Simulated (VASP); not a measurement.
# SbRh3 (Pm-3m) in VASP: further runs, part 3 of 3

VASP 6.6.1. The steps go on from the part before.

## 4. Single point, r2SCAN

POSCAR reads:

```
SbRh3
1.0
    3.9288484900      0.0000000000      0.0000000000
    0.0000000000      3.9288484900      0.0000000000
    0.0000000000      0.0000000000      3.9288484900
Sb Rh
1 3
Direct
    0.0000000000      0.0000000000      0.0000000000
    0.5000000000      0.5000000000      0.0000000000
    0.5000000000      0.0000000000      0.5000000000
    0.0000000000      0.5000000000      0.5000000000
```

INCAR.step1 reads:

```
  PREC = Accurate
  ENCUT = 550
  ISMEAR = 0
  SIGMA = 0.1
  LREAL = F
  LASPH = T
  NELM = 120
  NBANDS = 33
  GGA = PE
  ALGO = Normal
  EDIFF = 1E-5
  LWAVE = T
  LCHARG = F
  GGA_COMPAT = F
```

INCAR.step2 reads:

```
  PREC = Accurate
  ENCUT = 550
  EDIFF = 1E-6
  ISMEAR = 0
  SIGMA = 0.1
  LREAL = F
  LASPH = T
  NELM = 120
  ALGO = Normal
  ISIF = 2
  LWAVE = F
  LCHARG = F
  METAGGA = R2SCAN
  LMIXTAU = T
  NBANDS = 33
  ISTART = 1
  GGA_COMPAT = F
```

KPOINTS reads:

```
regular mesh
0
Gamma
  2 2 2
```

Potentials or basis: VASP PAW PBE potentials, release 64 (Sb, Rh_pv).

Run with:

```console
cat potpaw_PBE.64/Sb/POTCAR potpaw_PBE.64/Rh_pv/POTCAR > POTCAR
cp INCAR.step1 INCAR
mpirun -np 1 vasp_std > vasp.out
cp INCAR.step2 INCAR
mpirun -np 1 vasp_std > vasp.out
```

OUTCAR:

```text
PREC = Accurate
   ENCUT = 550
   EDIFF = 1E-6
   ISMEAR = 0
   LREAL = F
   LASPH = T
   NELM = 120
   ISIF = 2
   METAGGA = R2SCAN
   ISTART = 1

 ion  position               nearest neighbor table
   1  0.000  0.000  0.000-   2 2.78   3 2.78   4 2.78   3 2.78   4 2.78   2 2.78   4 2.78   4 2.78
                             2 2.78   3 2.78   3 2.78   2 2.78
   2  0.500  0.500  0.000-   1 2.78   3 2.78   4 2.78   3 2.78   4 2.78   1 2.78   3 2.78   3 2.78
                             1 2.78   4 2.78   4 2.78   1 2.78
   3  0.500  0.000  0.500-   1 2.78   2 2.78   4 2.78   1 2.78   2 2.78   2 2.78   4 2.78   2 2.78
                             1 2.78   4 2.78   1 2.78   4 2.78
   4  0.000  0.500  0.500-   1 2.78   2 2.78   3 2.78   1 2.78   2 2.78   1 2.78   3 2.78   1 2.78
                             2 2.78   3 2.78   2 2.78   3 2.78

  LATTYP: Found a simple cubic cell.
 ALAT       =     3.9288484900

  Lattice vectors:

 A1 = (   3.9288484900,   0.0000000000,   0.0000000000)
 A2 = (   0.0000000000,   3.9288484900,   0.0000000000)
 A3 = (   0.0000000000,   0.0000000000,   3.9288484900)

Analysis of symmetry for initial positions (statically):
=====================================================================
 Subroutine PRICEL returns:
 Original cell was already a primitive cell.

 Routine SETGRP: Setting up the symmetry group for a
 simple cubic supercell.

 Subroutine GETGRP returns: Found 48 space group operations
 (whereof 48 operations were pure point group operations)
 out of a pool of 48 trial point group operations.

The static configuration has the point symmetry O_h .

Analysis of symmetry for dynamics (positions and initial velocities):
=====================================================================
 Subroutine PRICEL returns:
 Original cell was already a primitive cell.

 Routine SETGRP: Setting up the symmetry group for a
 simple cubic supercell.

 Subroutine GETGRP returns: Found 48 space group operations
 (whereof 48 operations were pure point group operations)
 out of a pool of 48 trial point group operations.

The dynamic configuration has the point symmetry O_h .

 Subroutine INISYM returns: Found 48 space group operations
 (whereof 48 operations are pure point group operations),
 and found     1 'primitive' translations

----------------------------------------------------------------------------------------

                                     Primitive cell

  volume of cell :      60.6451

  direct lattice vectors                    reciprocal lattice vectors
     3.928848490  0.000000000  0.000000000     0.254527504  0.000000000  0.000000000
     0.000000000  3.928848490  0.000000000     0.000000000  0.254527504  0.000000000
     0.000000000  0.000000000  3.928848490     0.000000000  0.000000000  0.254527504

  length of vectors
     3.928848490  3.928848490  3.928848490     0.254527504  0.254527504  0.254527504

  position of ions in fractional coordinates (direct lattice)
     0.000000000  0.000000000  0.000000000
     0.500000000  0.500000000  0.000000000
     0.500000000  0.000000000  0.500000000
     0.000000000  0.500000000  0.500000000

  ion indices of the primitive-cell ions
   primitive index   ion index
                 1           1
                 2           2
                 3           3
                 4           4

----------------------------------------------------------------------------------------

 KPOINTS: regular mesh

Automatic generation of k-mesh.
 Grid dimensions read from file:
 generate k-points for:    2    2    2

 Generating k-lattice:

  Cartesian coordinates                     Fractional coordinates (reciprocal lattice)
     0.127263752  0.000000000  0.000000000     0.500000000  0.000000000  0.000000000
     0.000000000  0.127263752  0.000000000     0.000000000  0.500000000  0.000000000
     0.000000000  0.000000000  0.127263752     0.000000000  0.000000000  0.500000000

  Length of vectors
     0.127263752  0.127263752  0.127263752

  Shift w.r.t. Gamma in fractional coordinates (k-lattice)
     0.000000000  0.000000000  0.000000000

 Subroutine IBZKPT returns following result:
 ===========================================

 Found      4 irreducible k-points:

 Following reciprocal coordinates:
            Coordinates               Weight
  0.000000  0.000000  0.000000      1.000000
  0.500000  0.000000  0.000000      3.000000
  0.500000  0.500000  0.000000      3.000000
  0.500000  0.500000  0.500000      1.000000
   k-points           NKPTS =      4   k-points in BZ     NKDIM =      4   number of bands    NBANDS=     33
   number of dos      NEDOS =    301   number of ions     NIONS =      4
   total plane-waves  NPLWV =  27000
   dimension x,y,z NGX =    30 NGY =   30 NGZ =   30
   dimension x,y,z NGXF=    60 NGYF=   60 NGZF=   60
   ions per type =               1   3
   NGX,Y,Z   is equivalent  to a cutoff of  12.69, 12.69, 12.69 a.u.
   NGXF,Y,Z  is equivalent  to a cutoff of  25.39, 25.39, 25.39 a.u.
 SYSTEM =  unknown system
   PREC   = accura    normal or accurate (medium, high low for compatibility)
   ISTART =      1    job   : 0-new  1-cont  2-samecut
   ICHARG =      0    charge: 1-file 2-atom 10-const
   ISPIN  =      1    spin polarized calculation?
   LNONCOLLINEAR =      F non collinear calculations
   LSORBIT =      F    spin-orbit coupling
   LASPH  =      T    aspherical Exc in radial PAW
   ENCUT  =  550.0 eV  40.42 Ry    6.36 a.u.   7.51  7.51  7.51*2*pi/ulx,y,z
   NELM   =    120;   NELMIN=  2; NELMDL=  0     # of ELM steps
   EDIFF  = 0.1E-05   stopping-criterion for ELM
   LREAL  =      F    real-space projection
   EDIFFG = 0.1E-04   stopping-criterion for IOM
   NSW    =      0    number of steps for IOM
   IBRION =     -1    ionic relax: 0-MD 1-quasi-New 2-CG
   NFREE  =      0    steps in history (QN), initial steepest desc. (CG)
   ISIF   =      2    stress and relaxation
   ISYM   =      2    0-nonsym 1-usesym 2-fastsym
   POTIM  = 0.5000    time-step for ionic-motion
   TEBEG  =    0.0;   TEEND  =   0.0 temperature during run
   PSTRESS=    0.0 pullay stress
   NELECT =      50.0000    total number of electrons
   NUPDOWN=      -1.0000    fix difference up-down
   EMIN   =  10.00;   EMAX   =-10.00  energy-range for DOS
   EFERMI =   0.00;   METHOD = LEGACY
   ISMEAR =     0;   SIGMA  =   0.10  broadening in eV -4-tet -1-fermi 0-gaus
   EFERMI_NEDOS =   21; number of points for ismear=-14 and -15
   IALGO  =     38    algorithm
   IMIX   =      4    mixing-type and parameters
     AMIX     =   0.40;   BMIX     =  1.00
     AMIX_MAG =   1.60;   BMIX_MAG =  1.00
  volume/ion in A,a.u.               =      15.16       102.31
  Fermi-wavevector in a.u.,A,eV,Ry     =   1.535087  2.900893 32.062005  2.356491
  Thomas-Fermi vector in A             =   2.641924
   LORBIT       =      0    0 simple, 1 ext, 2 COOP (PROOUT), +10 PAW based schemes
   METAGGA = R2SCAN    functional components
   LHFCALC =     F    Hartree Fock is set to
   AEXX    =    0.0000 exact exchange contribution
   IVDW    =     0    specifies the selected vdW correction
   LEPSILON=     F    determine dielectric tensor
   LRPA    =     F    only Hartree local field effects (RPA)
 non-spin polarized calculation
 Gauss-broadening in eV      SIGMA  =   0.10
  energy-cutoff  :      550.00
  volume of cell :       60.65
 maximum number of plane-waves:      1800
   NGX = 15   NGY = 15   NGZ = 15

 number of electron      49.9999977 magnetization

 Free energy of the ion-electron system (eV)
  ---------------------------------------------------
  ext. energy  EPLUGINS =         0.00000000
  ---------------------------------------------------
  free energy    TOTEN  =      -100.12442613 eV

  energy without entropy =     -100.10418319  energy(sigma->0) =     -100.11430466

 E-fermi :  11.5287     XC(G=0): -14.3110

 val. band max:       11.4965921694   @ k =   0.5000   0.0000   0.0000
 cond. band min:      12.2348435195   @ k =   0.0000   0.0000   0.0000
 fundamental gap:      0.7382513501
 Fermi energy:        11.5287019770

 k-point     1 :       0.0000    0.0000    0.0000
  band No.  band energies     occupation
      1     -36.1300      2.00000
      2     -36.1300      2.00000
      3     -36.1300      2.00000
      4     -35.9040      2.00000
      5     -35.9040      2.00000
      6     -35.9040      2.00000
[... 133 lines left out ...]
     32      17.7992      0.00000
     33      25.5292      0.00000

------------------------ aborting loop because EDIFF is reached ----------------------------------------

  FORCE on cell =-STRESS in cart. coord.  units (eV):
  Direction    XX          YY          ZZ          XY          YZ          ZX
  --------------------------------------------------------------------------------------
  -------------------------------------------------------------------------------------
  Total       -2.2615445     -2.2615445     -2.2615445     -0.0000000      0.0000000      0.0000000
  in kB      -59.7475187    -59.7475187    -59.7475187     -0.0000000      0.0000000      0.0000000
  external PRESSURE =     -59.7475187 kB  Pullay stress =       0.0000000 kB

 VOLUME and BASIS-vectors are now :
 -----------------------------------------------------------------------------
  energy-cutoff  :      550.00
  volume of cell :       60.65
      direct lattice vectors                 reciprocal lattice vectors
     3.928848490  0.000000000  0.000000000     0.254527504  0.000000000  0.000000000
     0.000000000  3.928848490  0.000000000     0.000000000  0.254527504  0.000000000
     0.000000000  0.000000000  3.928848490     0.000000000  0.000000000  0.254527504

 POSITION                                       TOTAL-FORCE (eV/Angst)
 -----------------------------------------------------------------------------------
      0.00000      0.00000      0.00000         0.000000      0.000000      0.000000
      1.96442      1.96442      0.00000         0.000000      0.000000      0.000000
      1.96442      0.00000      1.96442         0.000000      0.000000      0.000000
      0.00000      1.96442      1.96442         0.000000      0.000000      0.000000
 -----------------------------------------------------------------------------------
    total drift:                                0.000000      0.000000     -0.000000

  FREE ENERGIE OF THE ION-ELECTRON SYSTEM (eV)
  ---------------------------------------------------
  free  energy   TOTEN  =      -100.1244261347 eV

  energy  without entropy=     -100.1041831912  energy(sigma->0) =     -100.11430466
```

Wall time 45 s (1 thread of Intel Xeon (Emerald Rapids), shared host); peak memory 0.17 GiB.

What came out:

| Quantity | Value |
| --- | --- |
| Free energy | -100.1244 eV |
| Pressure | -6.0 GPa |
| Band gap on the k mesh | zero (bands 25 and 26 overlap by 1.46 eV) |

Levels at points of the mesh, in eV from the Fermi level:
| k point | band 20 | band 21 | band 22 | band 23 | band 24 | band 25 | band 26 | band 27 | band 28 | band 29 |
| --- | --- | --- | --- | --- | --- | --- | --- | --- | --- | --- |
| (0.00, 0.00, 0.00) | -1.13 | -1.13 | -1.13 | -0.16 | -0.16 | 0.71 | 1.22 | 1.22 | 1.22 | 3.93 |
| (0.50, 0.00, 0.00) | -2.19 | -1.33 | -1.27 | -1.27 | -0.98 | -0.03 | 1.23 | 3.85 | 4.00 | 4.00 |
| (0.50, 0.50, 0.00) | -1.55 | -1.55 | -1.55 | -0.91 | -0.81 | -0.67 | -0.65 | 1.95 | 1.95 | 6.03 |
| (0.50, 0.50, 0.50) | -1.48 | -1.48 | -1.48 | -0.97 | -0.97 | 0.80 | 0.80 | 0.80 | 1.01 | 1.09 |

Caveat: the k points lie up to 0.80 Å⁻¹ apart, too coarse for converged energies and pressures of a metal; the PAW data sets were made with another functional, which shifts forces and pressure a little; spin-orbit coupling is left out, which moves the levels of the heavy elements.

## 5. Single point, r2SCAN

POSCAR is that of step 4.

INCAR.step1 reads:

```
PREC = Accurate
ENCUT = 550
ISMEAR = 0
SIGMA = 0.1
LREAL = False
LASPH = True
NELM = 120
NBANDS = 33
GGA = PE
ALGO = Normal
EDIFF = 1E-5
LWAVE = True
LCHARG = False
GGA_COMPAT = False
```

INCAR.step2 reads:

```
PREC = Accurate
ENCUT = 550
EDIFF = 1E-6
ISMEAR = 0
SIGMA = 0.1
LREAL = False
LASPH = True
NELM = 120
ALGO = Normal
ISIF = 2
LWAVE = False
LCHARG = True
METAGGA = R2SCAN
LMIXTAU = True
LELF = True
LVHAR = True
NBANDS = 33
ISTART = 1
GGA_COMPAT = False
```

KPOINTS reads:

```
Automatic mesh
0
Gamma
  3 3 3
```

Run with:

```console
cat potpaw_PBE.64/Sb/POTCAR potpaw_PBE.64/Rh_pv/POTCAR > POTCAR
cp INCAR.step1 INCAR
mpirun -np 1 vasp_std > vasp.out
cp INCAR.step2 INCAR
mpirun -np 1 vasp_std > vasp.out
```

Wall time 39 s (1 thread of Intel Xeon 8481C, shared host); peak memory 0.17 GiB.

It converged, with:

```
Free energy            : -99.1487 eV
Pressure               : -0.1 GPa
Band gap on the k mesh : zero (bands 25 and 26 overlap by 0.59 eV)
```

Levels at points of the mesh, in eV from the Fermi level:
```
           k point  band 21  band 22  band 23  band 24  band 25  band 26  band 27  band 28
(0.00, 0.00, 0.00)    -1.57    -1.57    -0.23    -0.23     0.57     1.16     1.16     1.16
```

Caveat: the k points lie up to 0.53 Å⁻¹ apart, too coarse for converged energies and pressures of a metal; the PAW data sets were made with another functional, which shifts forces and pressure a little; spin-orbit coupling is left out, which moves the levels of the heavy elements.

## 6. The runs side by side

| k mesh | gap on the mesh (eV) | pressure (GPa) |
| --- | --- | --- |
| 3 × 3 × 3 | none | -0.1 |
| 4 × 4 × 4 | none | -0.1 |
| 2 × 2 × 2 | none | -6.0 |

Alike in all rows: task single point; level r2SCAN; potentials or basis VASP PAW PBE potentials, release 64 (Sb, Rh_pv); no spin polarisation; cell as given; cutoff (eV) 550; smearing gaussian 0.1 eV.

Caveats: all runs use coarse meshes; the PAW data sets were made with another functional, which shifts forces and pressure a little; spin-orbit coupling is left out, which moves the levels of the heavy elements.

Absolute energies hang on the potentials; compare differences alone.

The gap in the log of VASP goes by the Fermi energy; the results here count the filled bands.